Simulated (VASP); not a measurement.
# Be5Au (F-43m) in VASP: notebook

Be5Au is run at these levels: PBEsol; tasks: single point, relaxation of cell and atoms.

Everything below comes from runs of VASP 6.6.1. Logs are shortened: lines on timing, memory, paths and dates and some standing lists are left out, and cuts for length are marked.

### Step 1. The cell of the first run

The structure is cubic, space group F-43m (No. 216). The conventional cell has a = 6.072 Å, b = 6.072 Å, c = 6.072 Å, α = 90.00°, β = 90.00°, γ = 90.00°. Be (site symmetry 3m) has 9 Be at 2.14 to 2.52 Å and 3 Au at 2.52 Å within 2.8 Å. Within 3.3 Å of Be (site symmetry -43m) lie 12 Be at 2.52 Å and 4 Au at 2.63 Å. Au (site symmetry -43m) has 16 Be at 2.52 to 2.63 Å within 3.3 Å.

### Step 2. Single point, PBEsol

INCAR

```
SYSTEM = Be5Au
PREC = Accurate ; ENCUT = 520
EDIFF = 1E-7 ; ISMEAR = 0
SIGMA = 0.1 ; LREAL = .False.
LASPH = .True. ; NELM = 60
ALGO = Normal ; ISIF = 2
LWAVE = .False. ; LCHARG = .True.
GGA = PS ; LELF = .True.
LVHAR = .True. ; NBANDS = 20
```

KPOINTS

```
Automatic mesh
0
Gamma
  10 10 10
  0 0 0
```

POSCAR

```
Be5Au
1.0
    0.0000000000      3.0360848949      3.0360848949
    3.0360848949      0.0000000000      3.0360848949
    3.0360848949      3.0360848949      0.0000000000
Be Au
5 1
Direct
    0.3752511070      0.8742466790      0.3752511070
    0.3752511070      0.3752511070      0.8742466790
    0.3752511070      0.3752511070      0.3752511070
    0.8742466790      0.3752511070      0.3752511070
    0.7500000000      0.7500000000      0.7500000000
    0.0000000000      0.0000000000      0.0000000000
```

Potentials or basis: VASP PAW PBE potentials, release 64 (Be, Au).

Run with:

```bash
$ cat potpaw_PBE.64/Be/POTCAR potpaw_PBE.64/Au/POTCAR > POTCAR
$ mpirun -np 1 vasp_std > vasp.out
```

OUTCAR:

```text
SYSTEM = Be5Au
   PREC = Accurate
   ENCUT = 520
   EDIFF = 1E-7
   ISMEAR = 0
   LREAL = .False.
   LASPH = .True.
   NELM = 60
   ISIF = 2
   GGA = PS

 ion  position               nearest neighbor table
   1  0.375  0.874  0.375-   2 2.14   3 2.14   4 2.14   2 2.15   3 2.15   4 2.15   6 2.52   6 2.52
                             6 2.52
   2  0.375  0.375  0.874-   1 2.14   3 2.14   4 2.14   3 2.15   1 2.15   4 2.15   6 2.52   6 2.52
                             6 2.52
   3  0.375  0.375  0.375-   1 2.14   2 2.14   4 2.14   2 2.15   1 2.15   4 2.15   6 2.52   6 2.52
                             6 2.52
   4  0.874  0.375  0.375-   1 2.14   2 2.14   3 2.14   3 2.15   2 2.15   1 2.15   6 2.52   6 2.52
                             6 2.52
   5  0.750  0.750  0.750-   6 2.63   6 2.63   6 2.63   6 2.63
   6  0.000  0.000  0.000-   1 2.52   2 2.52   4 2.52   3 2.52   3 2.52   3 2.52   2 2.52   1 2.52
                             4 2.52   1 2.52   2 2.52   4 2.52   5 2.63   5 2.63   5 2.63   5 2.63

  LATTYP: Found a face centered cubic cell.
 ALAT       =     6.0721697898

  Lattice vectors:

 A1 = (   0.0000000000,   3.0360848949,   3.0360848949)
 A2 = (   3.0360848949,   0.0000000000,   3.0360848949)
 A3 = (   3.0360848949,   3.0360848949,   0.0000000000)

Analysis of symmetry for initial positions (statically):
=====================================================================
 Subroutine PRICEL returns:
 Original cell was already a primitive cell.

 Routine SETGRP: Setting up the symmetry group for a
 face centered cubic supercell.

 Subroutine GETGRP returns: Found 24 space group operations
 (whereof 24 operations were pure point group operations)
 out of a pool of 48 trial point group operations.

The static configuration has the point symmetry T_d .

Analysis of symmetry for dynamics (positions and initial velocities):
=====================================================================
 Subroutine PRICEL returns:
 Original cell was already a primitive cell.

 Routine SETGRP: Setting up the symmetry group for a
 face centered cubic supercell.

 Subroutine GETGRP returns: Found 24 space group operations
 (whereof 24 operations were pure point group operations)
 out of a pool of 48 trial point group operations.

The dynamic configuration has the point symmetry T_d .

 Subroutine INISYM returns: Found 24 space group operations
 (whereof 24 operations are pure point group operations),
 and found     1 'primitive' translations

----------------------------------------------------------------------------------------

                                     Primitive cell

  volume of cell :      55.9721

  direct lattice vectors                    reciprocal lattice vectors
     0.000000000  3.036084895  3.036084895    -0.164685777  0.164685777  0.164685777
     3.036084895  0.000000000  3.036084895     0.164685777 -0.164685777  0.164685777
     3.036084895  3.036084895  0.000000000     0.164685777  0.164685777 -0.164685777

  length of vectors
     4.293672435  4.293672435  4.293672435     0.285244133  0.285244133  0.285244133

  position of ions in fractional coordinates (direct lattice)
     0.375251107  0.874246679  0.375251107
     0.375251107  0.375251107  0.874246679
     0.375251107  0.375251107  0.375251107
     0.874246679  0.375251107  0.375251107
     0.750000000  0.750000000  0.750000000
     0.000000000  0.000000000  0.000000000

  ion indices of the primitive-cell ions
   primitive index   ion index
                 1           1
                 2           2
                 3           3
                 4           4
                 5           5
                 6           6

----------------------------------------------------------------------------------------

 KPOINTS: Automatic mesh

Automatic generation of k-mesh.
 Grid dimensions read from file:
 generate k-points for:   10   10   10

 Generating k-lattice:

  Cartesian coordinates                     Fractional coordinates (reciprocal lattice)
    -0.016468578  0.016468578  0.016468578     0.100000000  0.000000000  0.000000000
     0.016468578 -0.016468578  0.016468578     0.000000000  0.100000000  0.000000000
     0.016468578  0.016468578 -0.016468578     0.000000000  0.000000000  0.100000000

  Length of vectors
     0.028524413  0.028524413  0.028524413

  Shift w.r.t. Gamma in fractional coordinates (k-lattice)
     0.000000000  0.000000000  0.000000000

 Subroutine IBZKPT returns following result:
 ===========================================

 Found     47 irreducible k-points:

 Following reciprocal coordinates:
            Coordinates               Weight
  0.000000  0.000000  0.000000      1.000000
  0.100000  0.000000  0.000000      8.000000
  0.200000  0.000000  0.000000      8.000000
  0.300000  0.000000  0.000000      8.000000
  0.400000  0.000000  0.000000      8.000000
  0.500000  0.000000  0.000000      4.000000
[... 16 lines left out ...]
  0.300000  0.300000  0.000000      6.000000
  0.400000  0.300000  0.000000     24.000000
 [... further k-points ...]
   k-points           NKPTS =     47   k-points in BZ     NKDIM =     47   number of bands    NBANDS=     20
   number of dos      NEDOS =    301   number of ions     NIONS =      6
   total plane-waves  NPLWV =  32768
   dimension x,y,z NGX =    32 NGY =   32 NGZ =   32
   dimension x,y,z NGXF=    64 NGYF=   64 NGZF=   64
   ions per type =               5   1
   NGX,Y,Z   is equivalent  to a cutoff of  12.39, 12.39, 12.39 a.u.
   NGXF,Y,Z  is equivalent  to a cutoff of  24.78, 24.78, 24.78 a.u.
 SYSTEM =  Be5Au
   PREC   = accura    normal or accurate (medium, high low for compatibility)
   ISTART =      0    job   : 0-new  1-cont  2-samecut
   ICHARG =      2    charge: 1-file 2-atom 10-const
   ISPIN  =      1    spin polarized calculation?
   LNONCOLLINEAR =      F non collinear calculations
   LSORBIT =      F    spin-orbit coupling
   LASPH  =      T    aspherical Exc in radial PAW
   ENCUT  =  520.0 eV  38.22 Ry    6.18 a.u.   7.98  7.98  7.98*2*pi/ulx,y,z
   NELM   =     60;   NELMIN=  2; NELMDL= -5     # of ELM steps
   EDIFF  = 0.1E-06   stopping-criterion for ELM
   LREAL  =      F    real-space projection
   EDIFFG = 0.1E-05   stopping-criterion for IOM
   NSW    =      0    number of steps for IOM
   IBRION =     -1    ionic relax: 0-MD 1-quasi-New 2-CG
   NFREE  =      0    steps in history (QN), initial steepest desc. (CG)
   ISIF   =      2    stress and relaxation
   ISYM   =      2    0-nonsym 1-usesym 2-fastsym
   POTIM  = 0.5000    time-step for ionic-motion
   TEBEG  =    0.0;   TEEND  =   0.0 temperature during run
   PSTRESS=    0.0 pullay stress
   NELECT =      21.0000    total number of electrons
   NUPDOWN=      -1.0000    fix difference up-down
   EMIN   =  10.00;   EMAX   =-10.00  energy-range for DOS
   EFERMI =   0.00;   METHOD = LEGACY
   ISMEAR =     0;   SIGMA  =   0.10  broadening in eV -4-tet -1-fermi 0-gaus
   EFERMI_NEDOS =   21; number of points for ismear=-14 and -15
   IALGO  =     38    algorithm
   IMIX   =      4    mixing-type and parameters
     AMIX     =   0.40;   BMIX     =  1.00
     AMIX_MAG =   1.60;   BMIX_MAG =  1.00
  volume/ion in A,a.u.               =       9.33        62.95
  Fermi-wavevector in a.u.,A,eV,Ry     =   1.180748  2.231291 18.968790  1.394167
  Thomas-Fermi vector in A             =   2.317035
   LORBIT       =      0    0 simple, 1 ext, 2 COOP (PROOUT), +10 PAW based schemes
   GGA     = PS    functional components
   LHFCALC =     F    Hartree Fock is set to
   AEXX    =    0.0000 exact exchange contribution
   IVDW    =     0    specifies the selected vdW correction
   LEPSILON=     F    determine dielectric tensor
   LRPA    =     F    only Hartree local field effects (RPA)
 non-spin polarized calculation
 Gauss-broadening in eV      SIGMA  =   0.10
  energy-cutoff  :      520.00
  volume of cell :       55.97
 maximum number of plane-waves:      1524
   NGX = 15   NGY = 15   NGZ = 15

 number of electron      21.0000002 magnetization

 Free energy of the ion-electron system (eV)
  ---------------------------------------------------
  ext. energy  EPLUGINS =         0.00000000
  ---------------------------------------------------
  free energy    TOTEN  =       -24.63730095 eV

  energy without entropy =      -24.63118335  energy(sigma->0) =      -24.63424215

 E-fermi :   8.7455     XC(G=0): -11.3435

 val. band max:        8.7444065779   @ k =   0.3000   0.1000   0.0000
 cond. band min:       8.7475902118   @ k =   0.2000   0.1000   0.0000
 fundamental gap:      0.0031836338
 Fermi energy:         8.7454800024

 k-point     1 :       0.0000    0.0000    0.0000
  band No.  band energies     occupation
      1      -3.1768      2.00000
      2       1.1989      2.00000
      3       1.1989      2.00000
      4       1.1989      2.00000
      5       1.6694      2.00000
      6       1.6694      2.00000
[... 12 lines left out ...]
     19      13.4827      0.00000
     20      14.8949      0.00000

 k-point     2 :       0.1000    0.0000    0.0000
  band No.  band energies     occupation
      1      -3.0694      2.00000
      2       1.1411      2.00000
      3       1.2264      2.00000
      4       1.2264      2.00000
      5       1.6775      2.00000
      6       1.6775      2.00000
[... 12 lines left out ...]
     19      14.0673      0.00000
     20      15.5531      0.00000
[... 465 lines left out ...]
      3       1.0739      2.00000
      4       1.7407      2.00000
      5       1.7407      2.00000
      6       1.9429      2.00000
[... 12 lines left out ...]
     19      16.2570      0.00000
     20      17.4476      0.00000

 k-point    24 :       0.4000    0.3000    0.0000
  band No.  band energies     occupation
      1      -1.4601      2.00000
      2       0.6172      2.00000
      3       0.9000      2.00000
      4       1.7900      2.00000
      5       1.9738      2.00000
      6       2.0963      2.00000
[... 12 lines left out ...]
     19      16.6850      0.00000
     20      17.0252      0.00000

 [... further k-points ...]

------------------------ aborting loop because EDIFF is reached ----------------------------------------

  FORCE on cell =-STRESS in cart. coord.  units (eV):
  Direction    XX          YY          ZZ          XY          YZ          ZX
  --------------------------------------------------------------------------------------
  -------------------------------------------------------------------------------------
  Total        0.0393819      0.0393819      0.0393819      0.0000000      0.0000000      0.0000000
  in kB        1.1272889      1.1272889      1.1272889      0.0000000      0.0000000      0.0000000
  external PRESSURE =       1.1272889 kB  Pullay stress =       0.0000000 kB

 VOLUME and BASIS-vectors are now :
 -----------------------------------------------------------------------------
  energy-cutoff  :      520.00
  volume of cell :       55.97
      direct lattice vectors                 reciprocal lattice vectors
     0.000000000  3.036084895  3.036084895    -0.164685777  0.164685777  0.164685777
     3.036084895  0.000000000  3.036084895     0.164685777 -0.164685777  0.164685777
     3.036084895  3.036084895  0.000000000     0.164685777  0.164685777 -0.164685777

 POSITION                                       TOTAL-FORCE (eV/Angst)
 -----------------------------------------------------------------------------------
      3.79358      2.27859      3.79358        -0.002100      0.002100     -0.002100
      3.79358      3.79358      2.27859        -0.002100     -0.002100      0.002100
      2.27859      2.27859      2.27859         0.002100      0.002100      0.002100
      2.27859      3.79358      3.79358         0.002100     -0.002100     -0.002100
      4.55413      4.55413      4.55413        -0.000000     -0.000000     -0.000000
      0.00000      0.00000      0.00000        -0.000000      0.000000     -0.000000
 -----------------------------------------------------------------------------------
    total drift:                               -0.000000     -0.000000     -0.000000

  FREE ENERGIE OF THE ION-ELECTRON SYSTEM (eV)
  ---------------------------------------------------
  free  energy   TOTEN  =       -24.6373009480 eV

  energy  without entropy=      -24.6311833550  energy(sigma->0) =      -24.63424215
```

Wall time 78 s (1 thread of Intel Xeon 8259CL, shared host); peak memory 0.2 GiB.

What came out:

```yaml
Free_energy: -24.6373 eV
Pressure: 0.1 GPa
Largest_force: 0.004 eV/Å
Band_gap_on_the_k_mesh: zero (an odd number of electrons rules out a gap without spin polarisation)
```

Forces in eV/Å, atoms in the order of the input:
```
Be  -0.002  0.002 -0.002
Be  -0.002 -0.002  0.002
Be   0.002  0.002  0.002
Be   0.002 -0.002 -0.002
Be   0.000  0.000  0.000
Au   0.000  0.000  0.000
```

Caveat: the PAW data sets were made with another functional, which shifts forces and pressure a little; spin-orbit coupling is left out, which moves the levels of the heavy elements.

### Step 3. Relaxation of cell and atoms, PBEsol

This run uses another cell than the first one, of 9.44 Å³/atom.

INCAR

```
SYSTEM = Be5Au
PREC     = Accurate       ! precision mode
ENCUT    = 600            ! plane-wave cutoff, eV
EDIFF    = 1E-7           ! SCF threshold, eV
ISMEAR   = 0              ! smearing method
SIGMA    = 0.1            ! smearing width, eV
LREAL    = .FALSE.        ! projectors in reciprocal space
LASPH    = .TRUE.         ! aspherical terms in the spheres
NELM     = 80             ! most SCF steps
ALGO     = Normal         ! electronic algorithm
ISIF     = 3              ! what is computed and relaxed
LWAVE    = .FALSE.        ! write WAVECAR
LCHARG   = .FALSE.        ! write CHGCAR
GGA      = PS             ! functional
IBRION   = 2              ! ionic algorithm
NSW      = 100            ! ionic steps
EDIFFG   = -0.005         ! ionic threshold
```

KPOINTS

```
regular mesh
0
G
  10 10 10
  0 0 0
```

POSCAR

```
Be5Au
1.0
    0.0000000000      3.0485005619      3.0485005619
    3.0485005619      0.0000000000      3.0485005619
    3.0485005619      3.0485005619      0.0000000000
Be Au
5 1
Direct
    0.3750000000      0.8750000000      0.3750000000
    0.3750000000      0.3750000000      0.8750000000
    0.3750000000      0.3750000000      0.3750000000
    0.8750000000      0.3750000000      0.3750000000
    0.7500000000      0.7500000000      0.7500000000
    0.0000000000      0.0000000000      0.0000000000
```

Potentials or basis: VASP PAW PBE potentials, release 64 (Be, Au).

Run with:

```bash
$ cat potpaw_PBE.64/Be/POTCAR potpaw_PBE.64/Au/POTCAR > POTCAR
$ mpirun -np 1 vasp_std > vasp.out
```

Wall time 3.8 min (1 thread of Intel Xeon 8259CL, shared host); peak memory 0.24 GiB.

The run converged. Its results:

| Quantity | Value |
| --- | --- |
| Free energy | -24.6372 eV |
| Relaxed volume | 9.34 Å³/atom |
| Relaxed cell | a = 4.295 Å, b = 4.295 Å, c = 4.295 Å, α = 60.00°, β = 60.00°, γ = 60.00° |
| Space group after relaxing (to 0.1 Å) | F-43m (No. 216) |
| Energy gained by relaxing | 0.6 meV/atom |
| Ionic steps | 4 |
| Pressure after relaxing | 0.0 GPa |
| Band gap on the k mesh | zero (an odd number of electrons rules out a gap without spin polarisation) |

The path:
```tsv
step	energy change (eV)	largest force (eV/Å)	pressure (GPa)	volume (Å³)
1	0.0000	0.0567	-1.60	56.66
2	-0.0034	0.0024	0.36	55.89
3	-0.0035	0.0115	0.03	56.02
4	-0.0035	0.0009	0.00	56.03
```

Final structure:
```
Be Au
1.0
     0.00000    3.03707    3.03707
     3.03707    0.00000    3.03707
     3.03707    3.03707    0.00000
Be Au
5 1
Direct
  0.37527 0.87419 0.37527
  0.37527 0.37527 0.87419
  0.37527 0.37527 0.37527
  0.87419 0.37527 0.37527
  0.75000 0.75000 0.75000
  0.00000 0.00000 0.00000
```

Levels at points of the mesh, in eV from the Fermi level:
| k point | band 6 | band 7 | band 8 | band 9 | band 10 | band 11 | band 12 | band 13 | band 14 |
| --- | --- | --- | --- | --- | --- | --- | --- | --- | --- |
| (0.00, 0.00, 0.00) | -7.07 | -4.41 | -1.47 | -1.47 | -1.47 | 1.49 | 1.75 | 1.75 | 1.75 |
| (0.50, 0.00, 0.00) | -6.60 | -6.53 | -3.85 | -2.74 | -2.74 | 0.79 | 0.79 | 1.75 | 4.18 |
| (0.50, 0.50, 0.00) | -6.44 | -6.44 | -4.95 | -4.95 | -3.57 | -1.63 | 4.26 | 5.11 | 5.11 |

Caveat: the PAW data sets were made with another functional, which shifts forces and pressure a little; spin-orbit coupling is left out, which moves the levels of the heavy elements.
